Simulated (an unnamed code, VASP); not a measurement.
# MnS: VASP beside the unnamed code, part 2 of 2

One calculation is typed for both programs; each brings its own data sets and cutoff. How far apart do they land? The start cell is built, not measured: As first built, before any earlier steps moved the atoms (in the runner's words): it takes the MnSe structure with some of its atoms replaced by other elements, volume scaled by an estimate. The cell is taken from a series of VASP runs on this material, whose earlier steps may have relaxed, scaled or displaced it; both programs get it as it stands. Other levels of theory on this material are compared in a session of their own.

VASP 6.6.1 and the unnamed code.

So far. Step 2 (VASP: band structure, PBE): The run ends at a pressure of -0.62 GPa.

### Step 3. The unnamed code: band structure, PBE

Level of this step: the unnamed code beside VASP: Kohn-Sham DFT, plane waves, PBE (unnamed code).

The unnamed code runs on its default PAW (the set named soft_2) files.

The same cell, functional, mesh and smearing now go to the unnamed code, which takes its cutoff from its data sets.

Input file input.yaml:

```yaml
crystal:
  lattice:
    - [0.0, 2.5558353322, 2.5558353322]
    - [2.5558353322, 0.0, 2.5558353322]
    - [2.5558353322, 2.5558353322, 0.0]
  atoms:
    - { symbol: Mn, position: [0.0, 0.0, 0.0], spin: 4.0 }
    - { symbol: S, position: [0.5, 0.5, 0.5] }
hamiltonian:
  xc: pbe
  pseudopotentials: { kind: paw }
magnetization:
  spin_polarized: true
kpoints:
  mp_grid: { grid: [5, 5, 5] }
  band_path:
    path:
      - [0.0, 0.0, 0.0]
      - [0.16667, 0.0, 0.16667]
      - [0.33333, 0.0, 0.33333]
      - [0.5, 0.0, 0.5]
      - [0.5, 0.08333, 0.58333]
      - [0.5, 0.18333, 0.68333]
      - [0.5, 0.25, 0.75]
      - [0.45, 0.3, 0.75]
      - [0.40833, 0.34167, 0.75]
      - [0.35, 0.35, 0.7]
      - [0.225, 0.225, 0.45]
      - [0.075, 0.075, 0.15]
      - [0.03333, 0.03333, 0.03333]
      - [0.23333, 0.23333, 0.23333]
      - [0.4, 0.4, 0.4]
      - [0.51667, 0.46667, 0.51667]
      - [0.55833, 0.38333, 0.55833]
      - [0.60833, 0.28333, 0.60833]
      - [0.60833, 0.25, 0.64167]
      - [0.55833, 0.25, 0.69167]
      - [0.51667, 0.25, 0.73333]
      - [0.5, 0.3, 0.7]
      - [0.5, 0.38333, 0.61667]
      - [0.5, 0.48333, 0.51667]
      - [0.475, 0.475, 0.55]
      - [0.425, 0.425, 0.65]
      - [0.38333, 0.38333, 0.73333]
      - [0.59167, 0.18333, 0.59167]
      - [0.55, 0.1, 0.55]
      - [0.5, 0.0, 0.5]
    npoints: 1
scf:
  occupations: { method: gaussian, width: 0.02 }
  n_extra_bands: 7
output:
  forces: true
  stress: true
  eigenvalues: true
```

Run with:

```console
$ dft run input.yaml --threads 2 --pin off --max-ram 4608MiB --backend cpu --events-out ev --progress --plain --runs-dir out
```

Numbers of over 12 decimals in the logs are rounded to 6 here.

Log:

```text
scf.n_extra_bands = 7 over 11 filled bands (N_el = 21.0): the run solves 18 bands
Engine: dft, aarch64-unknown-linux-gnu
Pseudopotentials: kind: paw
Pseudopotential: Mn, paw, valence charge 15, recommended cutoff 420 eV (normal), Mn.paw
Pseudopotential: S, paw, valence charge 6, recommended cutoff 420 eV (normal), S.paw
Functional definition: PBE
  parameter kappa = 0.804
  parameter beta = 0.066725
  exchange = pbe_x(kappa = kappa, mu = beta*pi^2/3)
  correlation = pbe_c(beta = beta)
Crystal: 2 atoms, lattice volume = 33.391 Å³
Basis set: ecut = 420 eV, 645 PW (Γ), exchange–correlation on 50×50×50 points (8 copies of the dense FFT grid, shifted against one another)
Bands: 18, of which v1, the nominal top of the filled ones, is band 11 counted from 1 (10 counted from 0)
Symmetry: 48 space group operations
Space group: Fm-3m (ITA 225), of the structure as read, at distance tolerance 3.2e-5 Å
Magnetic group: BNS 225.116 (UNI 1618), of the structure as read, at distance tolerance 3.2e-5 Å
k-points: 10 of 125
Non-local potential: Mn, projectors of the file, l = 0: 3, l = 1: 2, l = 2: 3, l = 3: 1
Non-local potential: S, projectors of the file, l = 0: 2, l = 1: 2, l = 2: 2
PAW form: soft (Blöchl's): semilocal exchange-correlation on the pseudo side does not see the compensation charge
PAW one-centre angular grid: Mn, 590 points (default); XC on 64 Gauss nodes
PAW one-centre angular grid: S, 110 points (default); XC on 64 Gauss nodes
Initial density: superposition of atomic densities (chi_scale 0.1, normalization cell, long waves kept (reshape's long-wave potential 0.00 eV rms))
Starting moments: Σ|m| = 4 μB on 1 of 2 sites
Initial wavefunctions: pseudopotential atomic-orbital guess
Functional: x = pbe(κ = 0.804, μ = 0.219515), c = pbe(β = 0.066725)
SCF iter   1: F=—  HF=-4801.538074 eV  |F-HF|=—  |Δ(HF+E_count)|=         —  Δρ=7.15e-2 (↑7.15e-2 ↓1.54e-2)  dr2=2.03e0  dr2_m=2.92e-1  M=4.247 μB ∫|m|=4.250 μB  β_m=0.30  ethr=3.10e-3  ⟨swp⟩=4.5  Hψ=1674  notcnv=0
Mixer restart at iter 1: flushing history
preconditioner: auto → Kerker (q_TF=auto, 2.525 Å⁻¹)  [metal: Δε(μ)=0.019 eV  Ē_g=10.552 eV  σ=0.020 eV  W_gap=0.43  n_scr=14 (ndim 8)  ℏωp=23.2 eV  f_vac=0.000  D(μ)=6.91/eV (n_scr^D=136)]
spin=Collinear: Kerker preconditioning applied to the charge; magnetization (m = ρ↑ − ρ↓) channel mixes plain (no charge-response kernel on spin).
SCF iter   2: F=—  HF=-4801.688697 eV  |F-HF|=—  |Δ(HF+E_count)|=   1.51e-1  Δρ=3.51e-2 (↑3.51e-2 ↓9.42e-3)  dr2=5.49e-1  dr2_m=8.32e-2  M=4.247 μB ∫|m|=4.251 μB  β_m=0.43  ethr=3.10e-3  ⟨swp⟩=2.2  Hψ=705  notcnv=0  defer=45
preconditioner: auto → none  [insulator: Δε(μ)=0.035 eV  Ē_g=10.599 eV  σ=0.020 eV  W_gap=0.75  n_scr=14 (ndim 8)  ℏωp=23.2 eV  f_vac=0.000  D(μ)=5.45/eV (n_scr^D=88)  ε∞_Penn≈5.8]
SCF iter   3: F=—  HF=-4801.854671 eV  |F-HF|=—  |Δ(HF+E_count)|=   1.66e-1  Δρ=1.72e-2 (↑1.72e-2 ↓1.48e-2)  dr2=2.90e-2  dr2_m=7.11e-2  M=4.547 μB ∫|m|=4.547 μB  β_m=0.72  ethr=2.61e-3  ⟨swp⟩=2.5  Hψ=590  notcnv=0  defer=43
SCF iter   4: F=—  HF=-4801.862036 eV  |F-HF|=—  |Δ(HF+E_count)|=   7.36e-3  Δρ=9.84e-3 (↑9.84e-3 ↓3.18e-3)  dr2=4.22e-2  dr2_m=7.29e-3  M=4.552 μB ∫|m|=4.552 μB  β_m=0.73  ethr=1.38e-4  ⟨swp⟩=2.9  Hψ=757  notcnv=0  defer=43
SCF iter   5: F=—  HF=-4801.854306 eV  |F-HF|=—  |Δ(HF+E_count)|=         —  Δρ=3.18e-3 (↑3.18e-3 ↓7.79e-4)  dr2=3.40e-3  dr2_m=8.06e-4  M=4.552 μB ∫|m|=4.552 μB  β_m=0.73  ethr=1.38e-4  ⟨swp⟩=3.0  Hψ=688  notcnv=0  defer=43
Mixer restart at iter 5: flushing history
SCF iter   6: F=—  HF=-4801.855977 eV  |F-HF|=—  |Δ(HF+E_count)|=   1.67e-3  Δρ=2.26e-3 (↑2.26e-3 ↓1.31e-3)  dr2=3.61e-3  dr2_m=7.99e-5  M=4.552 μB ∫|m|=4.552 μB  β_m=0.57  ethr=1.62e-5  ⟨swp⟩=2.7  Hψ=791  notcnv=0  defer=43
SCF iter   7: F=—  HF=-4801.854804 eV  |F-HF|=—  |Δ(HF+E_count)|=   1.17e-3  Δρ=1.02e-3 (↑1.02e-3 ↓1.81e-4)  dr2=3.23e-4  dr2_m=6.55e-5  M=4.552 μB ∫|m|=4.552 μB  β_m=0.60  ethr=1.62e-5  ⟨swp⟩=2.5  Hψ=656  notcnv=0  defer=43
SCF iter   8: F=—  HF=-4801.854849 eV  |F-HF|=—  |Δ(HF+E_count)|=   4.57e-5  Δρ=1.72e-4 (↑1.72e-4 ↓6.99e-5)  dr2=1.40e-5  dr2_m=1.74e-6  M=4.552 μB ∫|m|=4.552 μB  β_m=0.62  ethr=1.54e-6  ⟨swp⟩=2.2  Hψ=524  notcnv=0  defer=43
SCF iter   9: F=—  HF=-4801.854858 eV  |F-HF|=—  |Δ(HF+E_count)|=   8.66e-6  Δρ=1.76e-5 (↑1.36e-5 ↓1.76e-5)  dr2=8.84e-8  dr2_m=4.79e-8  M=4.552 μB ∫|m|=4.552 μB  β_m=0.78  ethr=6.66e-8  ⟨swp⟩=1.9  Hψ=441  notcnv=0  defer=43
SCF iter  10: F=—  HF=-4801.854858 eV  |F-HF|=—  |Δ(HF+E_count)|=   3.34e-7  Δρ=3.14e-6 (↑3.14e-6 ↓1.57e-6)  dr2=3.09e-9  dr2_m=1.08e-9  M=4.552 μB ∫|m|=4.552 μB  β_m=0.89  ethr=4.21e-10  ⟨swp⟩=2.2  Hψ=509  notcnv=0  defer=43
SCF iter  11: F=-4801.854858 eV  HF=-4801.854858 eV  |F-HF|=1.09e-11  |Δ(HF+E_count)|=   7.44e-9  Δρ=2.62e-7 (↑2.59e-7 ↓2.62e-7)  dr2=2.25e-11  dr2_m=1.60e-11  M=4.552 μB ∫|m|=4.552 μB  ethr=1.47e-11  ⟨swp⟩=6.8  Hψ=1580  notcnv=0
SCF 1 converged in 11 iterations: F = -4801.854858 eV  dr2 = 2.25e-11
  greatest PAW one-centre occupation: 1.003 electrons in one spin orbital (limit 2), on the Mn atom at site 0 (counted from 0), in its partial waves of l = 1
NSCF: frozen V_eff on 30 k-points
SCF converged after 11 iterations
Magnetization: 4.5520 μB (12.7760 up, 8.2240 down)
Absolute magnetization: 4.5523 μB (∫|ρ↑−ρ↓|, with the PAW one-centre terms)
Spin contamination: 0.0381 ħ² per cell (⟨S²⟩ above its minimum at these occupations)
Per-site moments (μB) at R_I (Å): [(4.072721, 1.054282), (0.128712, 1.054282)]
Free energy (F): -4801.854858 eV
Harris-Foulkes:  -4801.854858 eV  (|F-HF|=1.09e-11)
Internal energy: -4801.854180 eV  (E = F + TS)
E sigma→0 (E₀):  -4801.854519 eV
Entropy (-TS):   -0.000678 eV (-0.339 meV/atom)
Fermi energy:    11.264777 eV
--- Per-component energies (eV) ---
  E_band       = -281.027679
  E_kinetic    = 407.553157
  E_local      = -2399.410374  (includes V_loc(G=0)·N_el)
  E_nonlocal   = 280.267768
  E_hartree    = 987.239844
  E_xc         = -208.672731
  E_vxc        = -230.130391  (∫ρ·V_xc dr)
  E_paw        = -1907.062309  (= ΣΔE_a)
  E_vpaw       = -313.787356  (= ΣTr[D̂ρ^β])
  E_aug_tail   = -0.000008  (compensation charges beyond the density's cutoff)
  E_ewald      = -1961.769527
  E_smearing   = -0.000678  (= −TS)
  E_closure    = -0.000000  (closes the sum)
  Σ components = -4801.854858   (vs F -4801.854858, Δ=0.00e0)
--- Forces (eV/Å), atoms counted from 1 ---
  atom   1  Mn    -0.00000000     0.00000000     0.00000000
  atom   2  S      0.00000000    -0.00000000    -0.00000000
  max |Σ_I F_I| component: 4.21e-30 eV/Å
--- Stress (GPa, compression-positive) ---
       -0.081864       0.000000       0.000000
        0.000000      -0.081864      -0.000000
        0.000000       0.000000      -0.081864
  P = ⅓ Tr σ = -0.0819 GPa (-0.819 kbar)
--- Band table (eV; the first three rows and the last of 20) ---
  k-point 0 ↑: bands = [... 7 lower, 7.8114, 7.9140, 7.9140, 9.2185, 9.2185, 9.2185, 13.3097, 19.7961, ... 3 higher]
  k-point 1 ↑: bands = [... 7 lower, 6.9836, 8.0162, 8.0162, 8.6124, 10.3525, 10.3525, 14.8984, 18.2254, ... 3 higher]
  k-point 2 ↑: bands = [... 7 lower, 6.2208, 8.3511, 8.3511, 8.7588, 11.5844, 11.5844, 14.2624, 16.9055, ... 3 higher]
  k-point 9 ↓: bands = [... 7 lower, 7.1799, 11.7677, 12.3656, 12.3865, 12.7079, 13.1596, 16.5998, 18.2542, ... 3 higher]
```

Wall time 2.5 s (2 threads of Arm Neoverse N1, shared host); peak memory 0.28 GiB; 4.1 s of CPU time.

### Step 4. Side by side

Known differences besides the potentials themselves: the data sets hold 21 valence electrons in the unnamed code (default PAW (the set named soft_2) files) and 19 in VASP; the cutoff is 420 eV in the unnamed code and 400 eV in VASP; VASP leaves aspherical gradient terms in its spheres out (LASPH is not set), the unnamed code keeps them; site moments are counted in spheres of each program's own size. Total energies have different zeros and are not compared.

Both answers:

```csv
quantity,unnamed code,VASP,difference
pressure (GPa),-0.08,-0.62,+0.53
total moment (μB),4.55,4.55,0.00
moment on Mn1 (μB),4.07,4.14,-0.07
moment on S2 (μB),0.13,0.09,+0.04
```

### Step 5. What came out

```yaml
difference_in_total_moment_band_structure_pbe: 2.0e-4 μB
difference_in_pressure_band_structure_pbe: 0.53 GPa
```

The difference in pressure is 0.53 GPa (band structure, PBE), within the 1 GPa picked in this series as the mark of a large difference. 3 further runs of this series are not shown here. Such differences can come from data sets, numerical settings and the points named under the comparisons, not from the functional's error against experiment.

[Lines on the potential files, build, host, timing and source positions are cut from VASP's logs without a mark.]

[Logs are printed without paths, hosts, clocks, repeated set-up lines and the standing remarks that a program may print on its own settings, such as how far it seeks lower states.]

[Hosts, paths, dates, database ids (printed as entryN), source tags and the programs' standing remarks are cut or masked in the printed files.]
